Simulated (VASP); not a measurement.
# GW-BSE spectrum of GaN

Aim: the optical spectrum of GaN with the electron-hole interaction. The cell is of the wurtzite type, one of the forms listed for this formula. The start is a cell from a database of measured crystal structures.

Program: VASP 6.6.1. Level of theory: LDA; plane waves and PAW (Ga_d, N), in the first sound run; inputs show where later runs differ. Results are calculated unless marked as measured.

This is a report of a sequence of runs, with most program output left out.

The database entry behind the starting cell differs from later determinations by our own check (about 0.3 % short, ideal inner coordinate), so it need not match the best structure at ambient conditions.

## 1. Starting point

Symmetry: P6_3mc, No. 186, hexagonal system. Conventional cell: a = 3.180 Å, b = 3.180 Å, c = 5.166 Å, α = 90.00°, β = 90.00°, γ = 120.00°. Ga has 4 N at 1.94 to 1.95 Å nearest. N has 4 Ga at 1.94 to 1.95 Å nearest. Farther neighbours and most contacts between anions are not listed.

Coordinates:

```cif
data_structure
_symmetry_space_group_name_H-M 'P6_3mc'
_symmetry_Int_Tables_number 186
_cell_length_a 3.1800
_cell_length_b 3.1800
_cell_length_c 5.1660
_cell_angle_alpha 90.000
_cell_angle_beta 90.000
_cell_angle_gamma 120.000
_cell_volume 45.24
loop_
_atom_site_label
_atom_site_type_symbol
_atom_site_symmetry_multiplicity
_atom_site_Wyckoff_symbol
_atom_site_fract_x
_atom_site_fract_y
_atom_site_fract_z
_atom_site_occupancy
Ga1 Ga 2 b 0.66667 0.33333 0.50000 1
N1 N 2 b 0.66667 0.33333 0.87500 1
```

## 2. Relaxation

The atoms are relaxed first inside the given cell, which is kept (ISIF = 2), since band edges depend on the positions.

File INCAR:

```
SYSTEM = GaN
PREC = Accurate
ENCUT = 520
EDIFF = 1E-06
NELM = 100
ISMEAR = 0
SIGMA = 0.05
LREAL = .FALSE.
ALGO = Normal
GGA = CA
NBANDS = 24
LWAVE = .FALSE.
LCHARG = .FALSE.
KPAR = 8
IBRION = 2
NSW = 60
ISIF = 2
EDIFFG = -0.01
```

File POSCAR:

```
GaN
1.0
    3.1800000000      0.0000000000      0.0000000000
   -1.5900000000      2.7539607840      0.0000000000
    0.0000000000      0.0000000000      5.1660000000
Ga N
2 2
Direct
    0.6666666667      0.3333333333      0.5000000000
    0.3333333333      0.6666666667      0.0000000000
    0.6666666667      0.3333333333      0.8750000000
    0.3333333333      0.6666666667      0.3750000000
```

File KPOINTS:

```
Automatic mesh
0
Gamma
7 7 4
0 0 0
```

PAW data sets: Ga_d and N (PBE family, release 64).

Run with:

```
> mpirun -np 8 vasp_std
```

Run time: 5.8 s. Hardware: 8 MPI ranks of AMD EPYC 7R43, shared host; peak memory 1.1 GiB; 42 s of CPU time.

The PAW data sets were made with PBE, though LDA sets exist; this is a small mismatch. The run keeps the 12 symmetry operations of its start, so it cannot find a distortion of lower symmetry.

Relaxation path:

| step | energy less that of the first step (eV) | largest force (eV/Å) |
| --- | --- | --- |
| 1 | 0.0000 | 0.1268 |
| 2 | -0.0013 | 0.0204 |
| 3 | -0.0013 | 0.0006 |

The relaxed structure:

```cif
data_structure
_symmetry_space_group_name_H-M 'P 1'
_symmetry_Int_Tables_number 1
_cell_length_a 3.1800
_cell_length_b 3.1800
_cell_length_c 5.1660
_cell_angle_alpha 90.000
_cell_angle_beta 90.000
_cell_angle_gamma 120.000
_cell_volume 45.24
loop_
_atom_site_label
_atom_site_type_symbol
_atom_site_fract_x
_atom_site_fract_y
_atom_site_fract_z
_atom_site_occupancy
Ga1 Ga 0.66667 0.33333 0.49899 1
Ga2 Ga 0.33333 0.66667 0.99899 1
N3 N 0.66667 0.33333 0.87601 1
N4 N 0.33333 0.66667 0.37601 1
```

This step gave:

| Quantity | Value |
| --- | --- |
| free energy (TOTEN) | -28.01 eV |
| Fermi energy | 5.373 eV |
| pressure | -3.827 GPa |

At LDA, with these data sets, the largest force is down to 5.7e-4 eV/Å.

## 3. Ground state

This step: LDA; plane waves and PAW (Ga_d_GW, N_GW) (VASP 6.6.1).

The orbitals come from a self-consistent LDA run with a tight EDIFF and a narrow smearing. KPOINTS_OPT adds the bands along a path, which shows whether the mesh holds the band edges.

File INCAR:

```
SYSTEM = GaN
PREC = Accurate
ENCUT = 450
EDIFF = 1E-08
NELM = 100
ISMEAR = 0
SIGMA = 0.01
LREAL = .FALSE.
ALGO = Normal
GGA = CA
NBANDS = 24
LORBIT = 11
LWAVE = .TRUE.
LCHARG = .FALSE.
KPAR = 8
```

File POSCAR:

```
GaN
1.0
    3.1800000000      0.0000000000      0.0000000000
   -1.5900000000      2.7539607840      0.0000000000
    0.0000000000      0.0000000000      5.1660000000
Ga N
2 2
Direct
    0.6666666667      0.3333333333      0.4989852932
    0.3333333333      0.6666666667      0.9989852932
    0.6666666667      0.3333333333      0.8760147068
    0.3333333333      0.6666666667      0.3760147068
```

File KPOINTS:

```
Automatic mesh
0
Gamma
6 6 6
0 0 0
```

File KPOINTS_OPT:

```
Line mode
12
Line-mode
Reciprocal
  0.00000000   0.00000000   0.00000000 GAMMA
  0.50000000   0.00000000   0.00000000 M

  0.50000000   0.00000000   0.00000000 M
  0.33333333   0.33333333   0.00000000 K

  0.33333333   0.33333333   0.00000000 K
  0.00000000   0.00000000   0.00000000 GAMMA

  0.00000000   0.00000000   0.00000000 GAMMA
  0.00000000   0.00000000   0.50000000 A

  0.00000000   0.00000000   0.50000000 A
  0.50000000   0.00000000   0.50000000 L

  0.50000000   0.00000000   0.50000000 L
  0.33333333   0.33333333   0.50000000 H

  0.33333333   0.33333333   0.50000000 H
  0.00000000   0.00000000   0.50000000 A

  0.50000000   0.00000000   0.50000000 L
  0.50000000   0.00000000   0.00000000 M

  0.33333333   0.33333333   0.00000000 K
  0.33333333   0.33333333   0.50000000 H
```

Potentials, in the order of the species: Ga_d_GW and N_GW (LDA family, release 64).

Run with:

```
> mpirun -np 8 vasp_std
```

Elapsed: 12 s, on 8 MPI ranks; peak memory 1.1 GiB; 90 s of CPU time.

This step gave:

```
free energy (TOTEN)               : -27.89 eV
Fermi energy                      : 5.024 eV
pressure                          : -5.060 GPa
least gap on mesh and path        : 2.001 eV
least direct gap on mesh and path : 2.001 eV
```

The highest empty bands on the path are converged less tightly, to about 0.1 eV. The electronic bands at the labelled points (eV, zero at the valence-band top; v1 is the highest filled band, c1 the lowest empty one):

| point | v4 | v3 | v2 | v1 | c1 | c2 | c3 | c4 |
| --- | --- | --- | --- | --- | --- | --- | --- | --- |
| Γ | -1.06 | -0.03 | 0.00 | 0.00 | 2.00 | 4.20 | 9.12 | 9.74 |
| 0.45 of the way | -2.56 | -1.91 | -0.59 | -0.43 | 4.10 | 5.82 | 7.46 | 8.50 |
| M | -4.29 | -2.81 | -2.26 | -1.01 | 4.92 | 5.54 | 5.96 | 8.55 |
| 0.45 of the way | -4.27 | -3.56 | -2.39 | -1.80 | 5.56 | 6.28 | 6.46 | 8.42 |
| K | -5.41 | -3.04 | -3.04 | -2.78 | 5.02 | 7.77 | 7.77 | 8.31 |
| 0.45 of the way | -4.02 | -2.73 | -1.24 | -1.08 | 5.27 | 6.75 | 7.16 | 7.48 |
| Γ | -1.06 | -0.03 | 0.00 | 0.00 | 2.00 | 4.20 | 9.12 | 9.74 |
| 0.45 of the way | -0.94 | -0.94 | -0.14 | -0.14 | 3.03 | 4.30 | 8.78 | 9.58 |
| A | -0.54 | -0.54 | -0.54 | -0.54 | 4.25 | 4.25 | 8.37 | 8.37 |
| 0.45 of the way | -2.05 | -2.05 | -1.22 | -1.22 | 5.25 | 5.25 | 7.52 | 7.52 |
| L | -1.99 | -1.99 | -1.91 | -1.91 | 4.33 | 4.33 | 7.67 | 7.67 |
| 0.45 of the way | -3.12 | -3.12 | -1.62 | -1.62 | 5.17 | 5.17 | 8.00 | 8.00 |
| H | -4.29 | -4.29 | -1.49 | -1.49 | 6.38 | 6.38 | 7.22 | 7.22 |
| 0.45 of the way | -2.35 | -2.35 | -1.89 | -1.89 | 5.64 | 5.64 | 7.67 | 7.67 |
| A | -0.54 | -0.54 | -0.54 | -0.54 | 4.25 | 4.25 | 8.37 | 8.37 |
| jump to L | -1.99 | -1.99 | -1.91 | -1.91 | 4.33 | 4.33 | 7.67 | 7.67 |
| 0.45 of the way | -3.20 | -2.54 | -1.67 | -1.37 | 4.17 | 4.96 | 7.61 | 7.68 |
| M | -4.29 | -2.81 | -2.26 | -1.01 | 4.92 | 5.54 | 5.96 | 8.55 |
| jump to K | -5.41 | -3.04 | -3.04 | -2.78 | 5.02 | 7.77 | 7.77 | 8.31 |
| 0.45 of the way | -5.16 | -3.21 | -2.33 | -2.33 | 5.66 | 7.25 | 7.25 | 8.13 |
| H | -4.29 | -4.29 | -1.49 | -1.49 | 6.38 | 6.38 | 7.22 | 7.22 |

Of the projections kept (Ga, N), the largest for each band there; the rest of the weight can lie on other orbitals:

| point | v4 | v3 | v2 | v1 | c1 | c2 | c3 | c4 |
| --- | --- | --- | --- | --- | --- | --- | --- | --- |
| Γ | N 0.71 | N 0.78 | N 0.78 | N 0.78 | N 0.61 | Ga 0.70 | N 0.82 | Ga 1.00 |
| M | N 0.53 | N 0.65 | N 0.63 | N 0.72 | Ga 0.88 | Ga 0.58 | Ga 0.51 | N 0.65 |
| K | N 0.54 | N 0.60 | N 0.60 | N 0.62 | Ga 0.88 | N 0.57 | N 0.57 | N 0.73 |
| Γ | N 0.71 | N 0.78 | N 0.78 | N 0.78 | N 0.61 | Ga 0.70 | N 0.82 | Ga 1.00 |
| A | N 0.74 | N 0.74 | N 0.74 | N 0.74 | N 0.54 | N 0.54 | Ga 0.62 | Ga 0.62 |
| L | N 0.67 | N 0.67 | N 0.68 | N 0.68 | Ga 0.72 | Ga 0.72 | Ga 0.76 | Ga 0.76 |

The cell has a gap of 2.00 eV on mesh and path and a pressure of -5.1 GPa, which holds the misfit of the given cell and coordinates with this functional, and any error of cutoff, mesh and data sets. Spin-orbit coupling is left out, which can shift or reorder these edges.

## 4. Empty bands

The next step needs empty bands that the ground-state run didn't converge, so the Hamiltonian is diagonalised exactly for NBANDS bands, in a single step. LOPTICS writes the k-derivatives of the orbitals (WAVEDER), which give the long-wavelength limit of the screening.

File INCAR:

```
SYSTEM = GaN
PREC = Accurate
ENCUT = 450
ISMEAR = 0
SIGMA = 0.01
LREAL = .FALSE.
GGA = CA
NBANDS = 104
ALGO = Exact
NELM = 1
LWAVE = .TRUE.
LCHARG = .FALSE.
LOPTICS = .TRUE.
NEDOS = 1000
CSHIFT = 0.1
```

POSCAR is that of step 3.

KPOINTS is that of step 3.

Run with:

```
> mpirun -np 8 vasp_std
```

Wall time 14 s (8 MPI ranks); peak memory 1.4 GiB.

The gap is read on the k-mesh alone, so it is an upper bound where the band edges lie off the mesh.

A gap read on the k-mesh alone can miss the band edges.

Numbers from this step:

```
gap on the k-mesh              : 2.001 eV
least direct gap on the k-mesh : 2.001 eV
```

WAVECAR now holds 104 bands for 36 electrons. Its independent-particle dielectric tensor has xx, yy, zz = 6.3, 6.3, 6.2 on this mesh, which isn't tested for convergence in mesh or bands and lacks local fields.

## 5. G0W0

This step: G0W0 on LDA; plane waves and PAW (Ga_d_GW, N_GW) (VASP 6.6.1).

One pass of GW corrects the levels to first order, with G and W from the starting orbitals. LWAVE keeps the quasiparticle levels in WAVECAR, and the W files hold the screened interaction for the next step.

File INCAR:

```
SYSTEM = GaN
PREC = Accurate
ENCUT = 450
ISMEAR = 0
SIGMA = 0.01
LREAL = .FALSE.
GGA = CA
NBANDS = 104
ALGO = EVGW0
NELMGW = 1
ENCUTGW = 100
NOMEGA = 48
PRECFOCK = Fast
NBANDSGW = 32
LWAVE = .TRUE.
LCHARG = .FALSE.
```

POSCAR is that of step 4.

KPOINTS is that of step 4.

Run with:

```
> mpirun -np 8 vasp_std
```

Elapsed: 8.5 min, on 8 MPI ranks; peak memory 2 GiB; 68 min of CPU time.

Numbers from this step:

```
quasiparticle gap on the mesh                 : 3.173 eV
smallest direct quasiparticle gap on the mesh : 3.173 eV
gap of the starting orbitals on the mesh      : 2.001 eV
```

GW takes the gap from 2.001 to 3.173 eV. The band edges change places after GW: the least gap now runs from band 16 at Γ to band 19 at Γ, while the states that bound the starting gap (band 17 at Γ, band 19 at Γ) lie 3.193 eV apart. Spin-orbit coupling is left out. The value holds for 104 bands, ENCUTGW = 100 eV and this mesh, and isn't shown to be converged in them.

## 6. BSE, Tamm-Dancoff

This step: BSE on G0W0 on LDA; plane waves and PAW (Ga_d_GW, N_GW) (VASP 6.6.1).

The Bethe-Salpeter equation adds the screened attraction of electron and hole to the quasiparticle pairs; ANTIRES = 0 leaves out the coupling to antiresonant pairs.

File INCAR:

```
SYSTEM = GaN
PREC = Accurate
ENCUT = 450
ISMEAR = 0
SIGMA = 0.01
LREAL = .FALSE.
GGA = CA
NBANDS = 104
ALGO = BSE
NBANDSO = 5
NBANDSV = 5
OMEGAMAX = 25
NEDOS = 1000
CSHIFT = 0.1
PRECFOCK = Fast
LWAVE = .FALSE.
LCHARG = .FALSE.
ENCUTGW = 100
ANTIRES = 0
```

POSCAR is that of step 5.

KPOINTS is that of step 5.

Run with:

```
> mpirun -np 8 vasp_std
```

Wall time 1.9 min (8 MPI ranks); peak memory 3.3 GiB; 15 min of CPU time.

Numbers from this step:

* lowest excitation: 2.880 eV

The imaginary dielectric function has structure finer than the step of the table below, so its rows give means over 0.5 eV, whole bins alone (the curve runs from 0 to 25 eV). Peaks (eV: height): xx 2.88: 5.47, 4.75: 6.79, 6.31: 14.2, 7.31: 12.7, 8.06: 11.9, 9.21: 5.09, 10.64: 6.50; zz 2.88: 5.16, 4.75: 10.5, 5.26: 6.49, 6.43: 33.2, 7.38: 11.4, 8.01: 8.32, 11.59: 7.30.

From 5 filled and 5 empty bands alone, without any pair above OMEGAMAX = 25 eV, so strength is missing wherever others contribute; lines are broadened by CSHIFT, which also makes the tail under the first line. Table of imaginary dielectric function by photon energy; means over each step:

| photon energy (eV) | xx | zz |
| --- | --- | --- |
| 0.5 | 0.0141 | 0.0132 |
| 1.0 | 0.0314 | 0.0292 |
| 1.5 | 0.0585 | 0.0540 |
| 2.0 | 0.122 | 0.112 |
| 2.5 | 0.599 | 0.588 |
| 3.0 | 2.61 | 2.34 |
| 3.5 | 1.73 | 0.332 |
| 4.0 | 0.963 | 0.557 |
| 4.5 | 2.58 | 4.53 |
| 5.0 | 4.33 | 4.30 |
| 5.5 | 1.78 | 2.54 |
| 6.0 | 8.18 | 2.66 |
| 6.5 | 8.90 | 17.1 |
| 7.0 | 6.31 | 5.57 |
| 7.5 | 7.92 | 7.47 |
| 8.0 | 8.28 | 6.11 |
| 8.5 | 6.51 | 4.72 |
| 9.0 | 4.05 | 3.77 |
| 9.5 | 4.03 | 3.16 |
| 10.0 | 3.71 | 3.99 |
| 10.5 | 4.51 | 4.04 |
| 11.0 | 4.27 | 4.67 |
| 11.5 | 3.69 | 5.21 |
| 12.0 | 2.90 | 2.69 |
| 12.5 | 2.30 | 2.25 |
| 13.0 | 1.43 | 1.38 |
| 13.5 | 0.536 | 0.697 |
| 14.0 | 0.319 | 0.400 |
| 14.5 | 0.202 | 0.316 |
| 15.0 | 0.210 | 0.301 |
| 15.5 | 0.107 | 0.176 |
| 16.0 | 0.113 | 0.209 |
| 16.5 | 0.0767 | 0.132 |
| 17.0 | 0.0459 | 0.0562 |
| 17.5 | 0.0235 | 0.0281 |
| 18.0 | 0.0183 | 0.0212 |
| 18.5 | 0.0154 | 0.0167 |
| 19.0 | 0.0133 | 0.0140 |
| 19.5 | 0.0117 | 0.0122 |
| 20.0 | 0.0104 | 0.0108 |
| 20.5 | 0.00932 | 0.00961 |
| 21.0 | 0.00838 | 0.00862 |
| 21.5 | 0.00758 | 0.00776 |
| 22.0 | 0.00690 | 0.00706 |
| 22.5 | 0.00630 | 0.00644 |
| 23.0 | 0.00579 | 0.00589 |
| 23.5 | 0.00531 | 0.00540 |
| 24.0 | 0.00491 | 0.00496 |
| 24.5 | 0.00453 | 0.00460 |

Some of the lowest 40 states alone, with states under 2.5 meV apart joined, scaled to the strongest line shown. Exciton lines, with heights relative to the strongest:

| position (eV) | lines merged | oscillator strength |
| --- | --- | --- |
| 2.880 | 1 | 38 |
| 2.891 | 2 | 82 |
| 3.683 | 2 | 57 |
| 3.700 | 2 | 0.1 |
| 4.050 | 2 | 0.0 |
| 4.437 | 1 | 19 |
| 4.460 | 1 | 0.0 |
| 4.689 | 2 | 0.0 |
| 4.707 | 2 | 0.0 |
| 4.722 | 2 | 100 |
| 4.733 | 1 | 78 |
| 4.736 | 1 | 0.0 |
| 4.766 | 2 | 0.0 |
| 4.780 | 1 | 0.0 |
| 4.789 | 2 | 0.0 |
| 4.840 | 2 | 0.0 |
| 4.856 | 1 | 0.0 |
| 4.999 | 2 | 43 |
| 5.005 | 2 | 0.9 |

The lowest excitation lies at 2.880 eV, -293 meV against the direct gap of these orbitals, a distance that this coarse mesh makes far too large. Peak heights aren't converged with the mesh, least of all at the onset.

## 7. Without the electron-hole attraction

This step: BSE on G0W0 on LDA, without the electron-hole attraction; plane waves and PAW (Ga_d_GW, N_GW) (VASP 6.6.1).

LADDER = .FALSE. removes the attraction and keeps the local fields, which shows what the attraction does.

Edit INCAR of step 6 so:

```diff
@@ -19 +19,2 @@
 ANTIRES = 0
+LADDER = .FALSE.
```

POSCAR is that of step 6.

KPOINTS is that of step 6.

Run with:

```
> mpirun -np 8 vasp_std
```

Elapsed: 79 s, on 8 MPI ranks; peak memory 3.1 GiB.

Numbers from this step:

```yaml
lowest_excitation: 3.177 eV
```

The imaginary dielectric function has structure finer than the step of the table below, so its rows give means over 1 eV, whole bins alone (the curve runs from 0 to 25 eV). Peaks (eV: height): xx 6.8: 8.03, 7.9: 8.89, 8.8: 9.81, 9.0: 10.5, 9.5: 7.07, 11.2: 6.37, 12.3: 6.31; zz 5.6: 6.21, 7.0: 9.13, 7.8: 12.7, 8.5: 13.9, 8.9: 7.04, 10.3: 8.58, 12.2: 8.14.

From 5 filled and 5 empty bands alone, without any pair above OMEGAMAX = 25 eV, so strength is missing wherever others contribute; lines are broadened by CSHIFT, which also makes the tail under the first line. Imaginary dielectric function against photon energy; means over each step:

| photon energy (eV) | xx | zz |
| --- | --- | --- |
| 1 | 0.0170 | 0.0162 |
| 2 | 0.0548 | 0.0538 |
| 3 | 0.943 | 1.02 |
| 4 | 0.982 | 0.207 |
| 5 | 1.53 | 1.72 |
| 6 | 1.61 | 1.77 |
| 7 | 4.89 | 5.35 |
| 8 | 6.55 | 8.21 |
| 9 | 7.98 | 5.85 |
| 10 | 5.07 | 4.99 |
| 11 | 4.44 | 3.41 |
| 12 | 5.27 | 5.57 |
| 13 | 4.78 | 4.99 |
| 14 | 1.70 | 1.81 |
| 15 | 0.506 | 0.692 |
| 16 | 0.270 | 0.346 |
| 17 | 0.136 | 0.300 |
| 18 | 0.0343 | 0.0528 |
| 19 | 0.0211 | 0.0238 |
| 20 | 0.0156 | 0.0167 |
| 21 | 0.0121 | 0.0127 |
| 22 | 0.00973 | 0.0101 |
| 23 | 0.00798 | 0.00818 |
| 24 | 0.00665 | 0.00680 |

The lowest excitation lies at 3.177 eV, +297 meV against the Tamm-Dancoff singlet. Peak heights aren't converged with the mesh, least of all at the onset.

## 8. Summary

This step: BSE on G0W0 on LDA; plane waves and PAW (VASP 6.6.1).

No new run; the numbers come from the runs before.

Cost is wall time times ranks on a shared host, for this step alone, without the steps before it. Excitations by level:

| level | first excitation (eV) | cost (core minutes) |
| --- | --- | --- |
| BSE, Tamm-Dancoff | 2.88 | 15.33 |
| without the electron-hole attraction | 3.177 | 10.53 |

## 9. What came out

```json
{
 "BSE, Tamm-Dancoff": "lowest vertical excitation 2.880 eV; direct gap 3.173 eV",
 "without the electron-hole attraction": "lowest vertical excitation 3.177 eV; direct gap 3.173 eV"
}
```

What this shows: The Bethe-Salpeter equation puts the lowest vertical singlet excitation at 2.880 eV, 0.29 eV below the direct gap of 3.173 eV; the states within 10 meV of it carry 38 % of the strength of the strongest such group among the lowest 40 states. The attraction moves the centre of weight of eps2 xx over the computed range by -1.53 eV against the run without the attraction, a shift that holds the same mesh error. The binding energy was not obtained: in a well-screened crystal the exciton spreads over many cells, and on this mesh its distance from the gap is set by the mesh and is far too large. On such a mesh the heights of single peaks aren't converged either. Bands, response cutoff and mesh of the GW step weren't tested in this session. Only the bands set by NBANDSO and NBANDSV form pairs, and any pair above OMEGAMAX = 25 eV is dropped, so the spectrum is that of this window; the window can cut degenerate bands, and the ratio of directions in the curves is that of the window, not of the crystal. Spin-orbit coupling is left out; with Ga in the cell it can split or shift band edges, by an amount that depends on which atoms form them and isn't tested here. The given cell is kept, although it stands at -5.1 GPa at LDA and ENCUT = 450 eV, which holds the mismatch of the given cell with this functional and any basis-set error; the relaxation of the atoms, at LDA and ENCUT = 520 eV, gave -3.8 GPa. Not tabulated here, as repeats of values shown or as unfit to read for their mesh, reference level or band range: gaps (relaxation); eps2 curves (empty bands); eps1 curves and static values (BSE, empty bands, without the electron-hole attraction); exciton binding energies (BSE); line lists of runs without attraction (without the electron-hole attraction).

[Lines on the potential files, build, host, timing and source positions are cut from VASP's logs without a mark.]

[Logs are printed without paths, hosts, clocks, repeated set-up lines and the standing remarks that a program may print on its own settings, such as how far it seeks lower states.]

[Hosts, paths, dates, database ids (printed as entryN), source tags and the programs' standing remarks are cut or masked in the printed files.]

[Pressures printed for these runs are not shown converged in the cutoff: they can be off by several GPa and have the wrong sign.]

[In band tables of VASP the shares of atoms and orbitals are scaled to a sum of 1 inside the atoms' spheres.]
